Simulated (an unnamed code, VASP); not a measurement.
# Be31C16 (V_Be): VASP beside the unnamed code

Wanted: the spread between two codes on one cell, functional and k mesh. The cell is taken from a series of runs on this material, whose earlier steps may have relaxed, scaled, displaced or heated it; both programs get it as it stands.

Main program and level: unnamed code; plane waves, with VASP 6.6.1 beside it; HSE06.

In doubt: the hybrid run may have settled on a false gap or state, so the values of those runs are not to be relied on; a hybrid run on one k-point, which bears on gaps, levels and energies.

## 1. The starting structure

The cell holds 47 atoms: 31 Be and 16 C. Cell: a = 7.497 Å, b = 7.497 Å, c = 7.497 Å, α = 109.5°, β = 109.5°, γ = 109.5°. It derives from Be2C (Be2C (Fm-3m)). Nearest the centre at fractional (0.250, 0.500, 0.500): Be21 at 1.96 Å, Be27 at 1.97 Å, C34 at 1.97 Å, Be26 at 1.97 Å, C38 at 1.98 Å, C37 at 1.98 Å, C43 at 1.98 Å, Be18 at 2.04 Å.

As a file:

```xyz
47
Lattice="-4.3284 4.3284 4.3284 4.3284 -4.3284 4.3284 4.3284 4.3284 -4.3284" Properties=species:S:1:pos:R:3 pbc="T T T"
Be    1.0753    1.1362   -1.0523
Be    1.0752   -1.0508    1.1344
Be    5.3850    1.0719   -1.0522
Be    5.3849   -1.0504    1.0700
Be   -1.0977    1.1022    1.1006
Be    3.1990    3.2594   -1.0525
Be    3.1988   -1.0509    3.2579
Be    5.3852    1.1362    3.2579
Be    1.0782    3.2564    1.0681
Be    1.0782    1.0698    3.2546
Be    5.3854    3.2593    1.1343
Be   -1.0956    5.4305    1.1027
Be   -1.0654    3.2781    3.2763
Be   -1.0959    1.1051    5.4288
Be    3.2650    3.2562    3.2546
Be   -1.0681    7.5711    1.0723
Be    3.2589    1.0762   -0.9633
Be    3.2586   -0.9606    1.0742
Be   -1.0683    1.0741    7.5692
Be    5.4071   -1.0717    3.2189
Be    1.2815    1.0742    1.0728
Be    5.4072    3.2207   -1.0739
Be    5.2972    1.0761    1.0742
Be   -1.0678    3.2429    1.0728
Be   -1.0680    1.0747    3.2411
Be    3.2605    3.0547    1.0726
Be    3.2605    1.0741    3.0522
Be   -3.2140    3.2564    3.2545
Be    1.0923    5.4026    1.0728
Be    1.1187    3.2164    3.2144
Be    1.0923    1.0744    5.4009
C     0.0195    0.0105    0.0088
C     4.3138    2.1632   -2.1428
C     0.0592    4.2762    4.2735
C     4.3136   -2.1409    2.1617
C     6.4760    0.0214    2.1615
C     2.1034    2.2315   -0.0527
C     2.1033   -0.0512    2.2298
C     6.4758    2.1632    0.0195
C     4.3243    0.0107    4.3139
C     0.0110    2.1664    2.1646
C     4.3244    4.3157    0.0086
C     4.3856    2.2312    2.2297
C    -2.1565    4.3496    2.1853
C    -2.1571    2.1873    4.3477
C     2.1684    4.3241    2.1645
C     2.1686    2.1662    4.3220
```

## 2. The unnamed code: single point, HSE06

The unnamed code runs on its default PAW (the set named soft_2) files.

With cell and atoms fixed, the geometry can't cause a difference; cores, projectors, grids and the points listed under the comparison can.

Input file input.yaml:

```yaml
crystal:
  checkpoint: "../q0.relax_smeared.run"
  host: checkpoint
basis:
  ecutwfc: 420
  xc_grid: 2
hamiltonian:
  xc: hse06
kpoints:
  mp_grid: { grid: [1, 1, 1] }
scf:
  occupations: { method: fermi_dirac, width: 0.01 }
  max_iter: 60
output:
  forces: true
  charged_corrections:
    epsilon: 6.91
    static_epsilon: 13.71
    defect_position: [0.25, 0.5, 0.5]
  eigenvalues: true
  eigenstates: { localisation: true }
  populations: true
checkpoint:
  read: "../q0.relax_smeared.run"
  write: "../q0.hyb.run"
  compress: false
  write_wavefunctions: false
  write_every: 100000
```

Command:

```sh
$ dft run input.yaml --threads 4 --pin off --max-ram 9420MiB --backend cpu --events-out ev --progress --plain --runs-dir out
```

Numbers of over 12 decimals in the logs are rounded to 6 here.

The program printed:

```text
Warning: checkpoint.read: hamiltonian.xc differs: saved pbe, current hse06; the SCF iterates under this deck's functional from the saved state
crystal.checkpoint: the structure is that of <dir>, a `relax` run, at its step 8: its result, under pbe at a charge of 0 e; 47 atoms read, 0 with a starting moment; this deck's functional is hse06; crystal.structure_sha256 for this input is
exact exchange: scf.exx.singularity resolves to wigner_seitz, which cuts the screened interaction at the faces of the exchange supercell's Wigner-Seitz cell, so that each pair interacts once, at the shortest of its separations (the periodic images that this leaves out come, for a point-like exchange hole, to about 0.134 eV on a filled level). The cut falls within the interaction's reach, and what an exchange supercel [...]
Engine: dft, aarch64-unknown-linux-gnu
Pseudopotentials: kind: paw
Pseudopotential: Be, paw, valence charge 2, recommended cutoff 420 eV (normal), Be.paw
Pseudopotential: C, paw, valence charge 4, recommended cutoff 420 eV (normal), C.paw
Functional definition: HSE06
  parameter a = 0.25
  parameter omega = 0.11/bohr
  exchange = pbe_x - a*pbe_x_sr(omega) + a*exact_x_sr(omega)
  correlation = pbe_c
Crystal: 47 atoms, lattice volume = 324.370 Å³
Basis set: ecut = 420 eV, 6363 PW (Γ), exchange–correlation on 108×108×108 points (8 copies of the dense FFT grid, shifted against one another)
Bands: 110, of which v1, the nominal top of the filled ones, is band 63 counted from 1 (62 counted from 0)
Symmetry: 1 space group operations
Space group: P1 (ITA 1), of the structure as read, at distance tolerance 6.9e-5 Å
k-points: 1
Non-local potential: Be, projectors of the file, l = 0: 2, l = 1: 2, l = 2: 1
Non-local potential: C, projectors of the file, l = 0: 2, l = 1: 2, l = 2: 1
PAW form: soft (Blöchl's): semilocal exchange-correlation on the pseudo side does not see the compensation charge
PAW frozen core: Be, regenerated for the run's functional, and the local potential with it (the file was generated under x = pbe(κ = 0.804, μ = 0.219515), c = pbe(β = 0.066725))
PAW frozen core: C, regenerated for the run's functional, and the local potential with it (the file was generated under x = pbe(κ = 0.804, μ = 0.219515), c = pbe(β = 0.066725))
PAW one-centre angular grid: Be, 110 points (default); XC on 64 Gauss nodes
PAW one-centre angular grid: C, 110 points (default); XC on 64 Gauss nodes
Initial density: read from a saved state, or passed on in memory by an earlier SCF of this step, an earlier step, the calling program or the single point that the run made first
Initial wavefunctions: pseudopotential atomic-orbital guess
Functional: x = pbe(κ = 0.804, μ = 0.219515), c = pbe(β = 0.066725), warm-up for x = pbe(κ = 0.804, μ = 0.219515) + 0.25 (exact − pbe) at short range (hse, ω = 0.207870 Å⁻¹), c = pbe(β = 0.066725); HSE06 as pw.x's `hse` composes it (authors' and Libxc's form: `xc: wpbeh`)
iter 1 solved again at ethr=1.73e-7 eV; its pass at ethr=1.00e-1 eV (dr2=2.18e-4 eV) is discarded
SCF iter   1: F=—  HF=-6896.782632 eV  |F-HF|=—  |Δ(HF+E_count)|=         —  Δρ=1.38e-4  dr2=3.76e-5  ethr=1.73e-7  ⟨swp⟩=14.0  Hψ=1115  notcnv=0
preconditioner: auto → none  [insulator: Δε(μ)=0.200 eV  Ē_g=12.935 eV  σ=0.010 eV  W_gap=1.00  n_scr=78 (ndim 8)  ℏωp=23.1 eV  f_vac=0.000  D(μ)=0.03/eV (n_scr^D=0)]
SCF iter   2: F=—  HF=-6896.782619 eV  |F-HF|=—  |Δ(HF+E_count)|=   1.25e-5  Δρ=6.06e-5  dr2=7.12e-6  ethr=2.98e-8  ⟨swp⟩=2.0  Hψ=174  notcnv=0
iter 3 solved again at ethr=1.57e-10 eV; its pass at ethr=5.65e-9 eV (dr2=1.98e-7 eV) is discarded
SCF iter   3: F=-6896.782616 eV  HF=-6896.782616 eV  |F-HF|=1.75e-7  |Δ(HF+E_count)|=   2.92e-6  Δρ=5.09e-6  dr2=2.13e-7  ethr=1.57e-10  ⟨swp⟩=3.0  Hψ=370  notcnv=0
SCF 1 stopped early in 3 iterations: F = -6896.782616 eV  dr2 = 2.13e-7
[...]
SCF iter   2: F=—  HF=-6902.434072 eV  |F-HF|=—  |Δ(HF+E_count)|=   1.58e-2  Δρ=2.33e-3  dr2=1.02e-2  ethr=1.69e-9  ⟨swp⟩=5.0  Hψ=475  notcnv=0
SCF iter   3: F=—  HF=-6902.457518 eV  |F-HF|=—  |Δ(HF+E_count)|=   2.34e-2  Δρ=7.91e-4  dr2=4.36e-3  ethr=1.69e-9  ⟨swp⟩=6.0  Hψ=508  notcnv=0
SCF iter   4: F=—  HF=-6902.457831 eV  |F-HF|=—  |Δ(HF+E_count)|=   3.13e-4  Δρ=7.57e-4  dr2=5.90e-3  ethr=1.69e-9  ⟨swp⟩=6.0  Hψ=502  notcnv=0
SCF iter   5: F=—  HF=-6902.456548 eV  |F-HF|=—  |Δ(HF+E_count)|=   1.28e-3  Δρ=2.87e-4  dr2=9.05e-4  ethr=1.69e-9  ⟨swp⟩=5.0  Hψ=431  notcnv=0
SCF iter   6: F=—  HF=-6902.456334 eV  |F-HF|=—  |Δ(HF+E_count)|=   2.14e-4  Δρ=6.44e-5  dr2=5.95e-5  ethr=1.69e-9  ⟨swp⟩=5.0  Hψ=344  notcnv=0
SCF iter   7: F=—  HF=-6902.456518 eV  |F-HF|=—  |Δ(HF+E_count)|=   1.84e-4  Δρ=5.62e-5  dr2=1.12e-5  ethr=1.69e-9  ⟨swp⟩=5.0  Hψ=354  notcnv=0
SCF iter   8: F=-6902.456514 eV  HF=-6902.456515 eV  |F-HF|=2.34e-7  |Δ(HF+E_count)|=   3.30e-6  Δρ=9.74e-6  dr2=1.33e-6  ethr=1.69e-9  ⟨swp⟩=3.0  Hψ=235  notcnv=0
SCF 2 stopped early in 8 iterations: F = -6902.456514 eV  dr2 = 1.33e-6
  Residual-converged pass: ⟨swp⟩=3.0  Hψ=213  notcnv=0  max |occ|·‖R‖ = 6.1e-6 eV (tolerance 6.7e-6 eV)  dr2=1.34e-6  dr2_onsite=7.23e-9  max |Δocc| = 7.3e-24
  greatest PAW one-centre occupation: 0.629 electrons in one spin orbital (limit 2), on the C atom at site 37 (counted from 0), in its partial waves of l = 0
hybrid outer 1: dexx = +2.829e-2 eV, tail = 1.23e-5 eV
Exchange kernel: α = 0.2500, screened, ω = 0.2079 Å⁻¹, Wigner–Seitz truncation, v(0) = 690.3977 eV·Å³, q-mesh 1×1×1, nearest image of the exchange supercell L = 7.50 Å, pair-density grid 30×30×30, without the augmentation charges, whose exchange is taken in its separable form (sized by the pseudopotential files, 45×45×45 at the most)
Frozen-core exchange: fock
SCF iter   1: F=—  HF=-6902.456619 eV  |F-HF|=—  |Δ(HF+E_count)|=         —  Δρ=2.01e-5  dr2=2.10e-6  ethr=4.87e-8  ⟨swp⟩=7.0  Hψ=330  notcnv=0
preconditioner: auto → none  [insulator: Δε(μ)=0.781 eV  Ē_g=14.778 eV  σ=0.010 eV  W_gap=1.00  n_scr=78 (ndim 8)  ℏωp=23.1 eV  f_vac=0.000  D(μ)=0.00/eV (n_scr^D=0)]
SCF iter   2: F=—  HF=-6902.456619 eV  |F-HF|=—  |Δ(HF+E_count)|=   4.47e-7  Δρ=6.26e-6  dr2=9.75e-8  ethr=1.44e-9  ⟨swp⟩=3.0  Hψ=191  notcnv=0
SCF iter   3: F=—  HF=-6902.456619 eV  |F-HF|=—  |Δ(HF+E_count)|=   2.56e-7  Δρ=4.57e-6  dr2=5.82e-8  ethr=4.25e-11  ⟨swp⟩=7.0  Hψ=303  notcnv=0
SCF iter   4: F=-6902.456619 eV  HF=-6902.456619 eV  |F-HF|=2.50e-9  |Δ(HF+E_count)|=   1.18e-8  Δρ=8.37e-7  dr2=6.31e-9  ethr=4.25e-11  ⟨swp⟩=3.0  Hψ=184  notcnv=0
SCF 3 converged in 4 iterations: F = -6902.456619 eV  dr2 = 6.31e-9
  Residual-converged pass: ⟨swp⟩=3.0  Hψ=193  notcnv=0  max |occ|·‖R‖ = 1.5e-6 eV (tolerance 1.8e-6 eV)  dr2=6.49e-9  dr2_onsite=4.34e-11  max |Δocc| = 1.8e-25
hybrid outer 2: dexx = +3.102e-7 eV, tail = 1.34e-8 eV, Δε = 8.45e-4 eV (about 3.13e-5 eV left of the loop's levels), ΔF = 1.52e-3 eV/Å (tail 2.66e-4)
WARN: the filled states extend beyond the cell (their overlap across the Brillouin zone is 0.015, against 0 in a metal and nearly 1 for localised states). With one k-point a hybrid's gap, moments and forces can then be wrong. Use a denser k-mesh, or a larger cell for a defect
hybrid SCF converged: 2 outer / 12 inner (+3 warm-up), last move |dexx| = 3.10e-7 eV, tail = 1.34e-8 eV
Stability not checked: this state was not tested for a lower state beside it, because the functional holds exact exchange (a hybrid, or Hartree-Fock), whose exchange loop this test does not read (fock_operator; see scf.lower_state_search)
Free energy (F): -6902.456619 eV
Frozen-core exchange: fock
Harris-Foulkes:  -6902.456619 eV  (|F-HF|=2.50e-9)
Internal energy: -6902.456619 eV  (E = F + TS)
E sigma→0 (E₀):  -6902.456619 eV
Fermi energy:    9.156016 eV
--- Per-component energies (eV) ---
  E_band       = 227.409542
  E_kinetic    = 2136.828137
  E_local      = -1439.358977  (includes V_loc(G=0)·N_el)
  E_nonlocal   = 546.992092
  E_hartree    = 453.467186
  E_xc         = -1148.912937
  E_vxc        = -1319.125127  (∫ρ·V_xc dr)
  E_exx        = -232.636633  (= α·E_x^exact, valence–valence)
  E_paw        = -3461.506677  (= ΣΔE_a)
  E_vpaw       = -139.587767  (= ΣTr[D̂ρ^β])
  E_aug_tail   = 0.000111  (compensation charges beyond the density's cutoff)
  E_ewald      = -3756.787850
  E_core_change = -0.541074  (= ΣΔE_core)
  E_smearing   = -0.000000  (= −TS)
  E_closure    = 0.000001  (closes the sum)
  Σ components = -6902.456619   (vs F -6902.456619, Δ=-9.09e-13)
--- Forces (eV/Å), atoms counted from 1 ---
  atom   1  Be    -0.01661779     0.02341149     0.01702798
  atom   2  Be    -0.01675221     0.01801799     0.02100171
  atom   3  Be    -0.02009495    -0.00015719     0.02195633
  atom   4  Be    -0.02023963     0.02270777    -0.00081708
  atom   5  Be    -0.01530548     0.01533097     0.01336897
  atom   6  Be    -0.02421640     0.01836864     0.01855411
  atom   7  Be    -0.02175276     0.01770007     0.01564983
  atom   8  Be    -0.01612929     0.02132078     0.01509404
  atom   9  Be    -0.01685502     0.01813498     0.00644862
  atom  10  Be    -0.01787675     0.00672607     0.01956747
  atom  11  Be    -0.01758428     0.01804675     0.02205332
  atom  12  Be    -0.01574135     0.01653696     0.01481987
  atom  13  Be     0.00114286     0.02299295     0.02090740
  atom  14  Be    -0.01253449     0.01185955     0.01579139
  atom  15  Be    -0.00640032     0.02004794     0.01982741
  atom  16  Be     0.01367850    -0.01282184    -0.01400038
  atom  17  Be     0.01313334    -0.01420608    -0.00543122
  atom  18  Be     0.01620471    -0.00765442    -0.01392778
  atom  19  Be     0.01566149    -0.01346555    -0.01155173
  atom  20  Be     0.01682341    -0.02030274    -0.00426452
  atom  21  Be     0.02154068    -0.01216632    -0.01787251
  atom  22  Be     0.01430696    -0.00474648    -0.01518214
  atom  23  Be     0.00036201    -0.01450718    -0.01365643
  atom  24  Be     0.01552997    -0.01485201    -0.01337671
[...]
atom  40  C     -0.00743765     0.00451544     0.02393389
  atom  41  C     -0.00431800    -0.00658148    -0.00612038
  atom  42  C     -0.00758244     0.02406481     0.01140377
  atom  43  C      0.03088077     0.01992880     0.01031112
  atom  44  C     -0.00134354    -0.00918418    -0.01877445
  atom  45  C      0.00967203    -0.01780920    -0.00770578
  atom  46  C      0.00935034     0.00349914    -0.00556510
  atom  47  C      0.00428536    -0.00339624     0.00602868
  max |Σ_I F_I| component: 9.38e-6 eV/Å
--- Band table (eV) ---
  k-point 0: bands = [... 59 lower, 6.9822, 7.0841, 8.7610, 8.7624, 9.5434, 10.9460, 10.9894, 10.9901, ... 43 higher]
--- Löwdin populations: 47 sites ---
  site symbol       q [e]
     0     Be      0.5550
     1     Be      0.5550
     2     Be      0.5560
     3     Be      0.5562
     4     Be      0.5635
     5     Be      0.5550
     6     Be      0.5550
     7     Be      0.5549
     8     Be      0.5557
     9     Be      0.5557
    10     Be      0.5550
    11     Be      0.5634
    12     Be      0.5561
    13     Be      0.5635
    14     Be      0.5558
    15     Be      0.5661
    16     Be      0.5482
    17     Be      0.5483
    18     Be      0.5660
    19     Be      0.5462
    20     Be      0.5449
    21     Be      0.5462
    22     Be      0.5482
    23     Be      0.5660
[...]
39      C      6.2544
    40      C      6.2470
    41      C      6.2544
    42      C      6.2955
    43      C      6.2637
    44      C      6.2638
    45      C      6.2471
    46      C      6.2471
  spilling = 0.067743 (of n_electrons = 126.000000)
```

Elapsed: 22 s, on 4 threads of Arm Neoverse N1, shared host; peak memory 0.71 GiB.

The column dr2 measures how far the density is from self-consistency, as an energy; F and HF (Harris–Foulkes) agree once it is small.

(Part 1 of 2 ends here.)

[Lines on the potential files, build, host, timing and source positions are cut from VASP's logs without a mark.]

[Logs are printed without paths, hosts, clocks, repeated set-up lines and the standing remarks that a program may print on its own settings, such as how far it seeks lower states.]

[Hosts, paths, dates, database ids (printed as entryN), source tags and the programs' standing remarks are cut or masked in the printed files.]

[VASP runs that did not converge can be left out without a line of their own.]
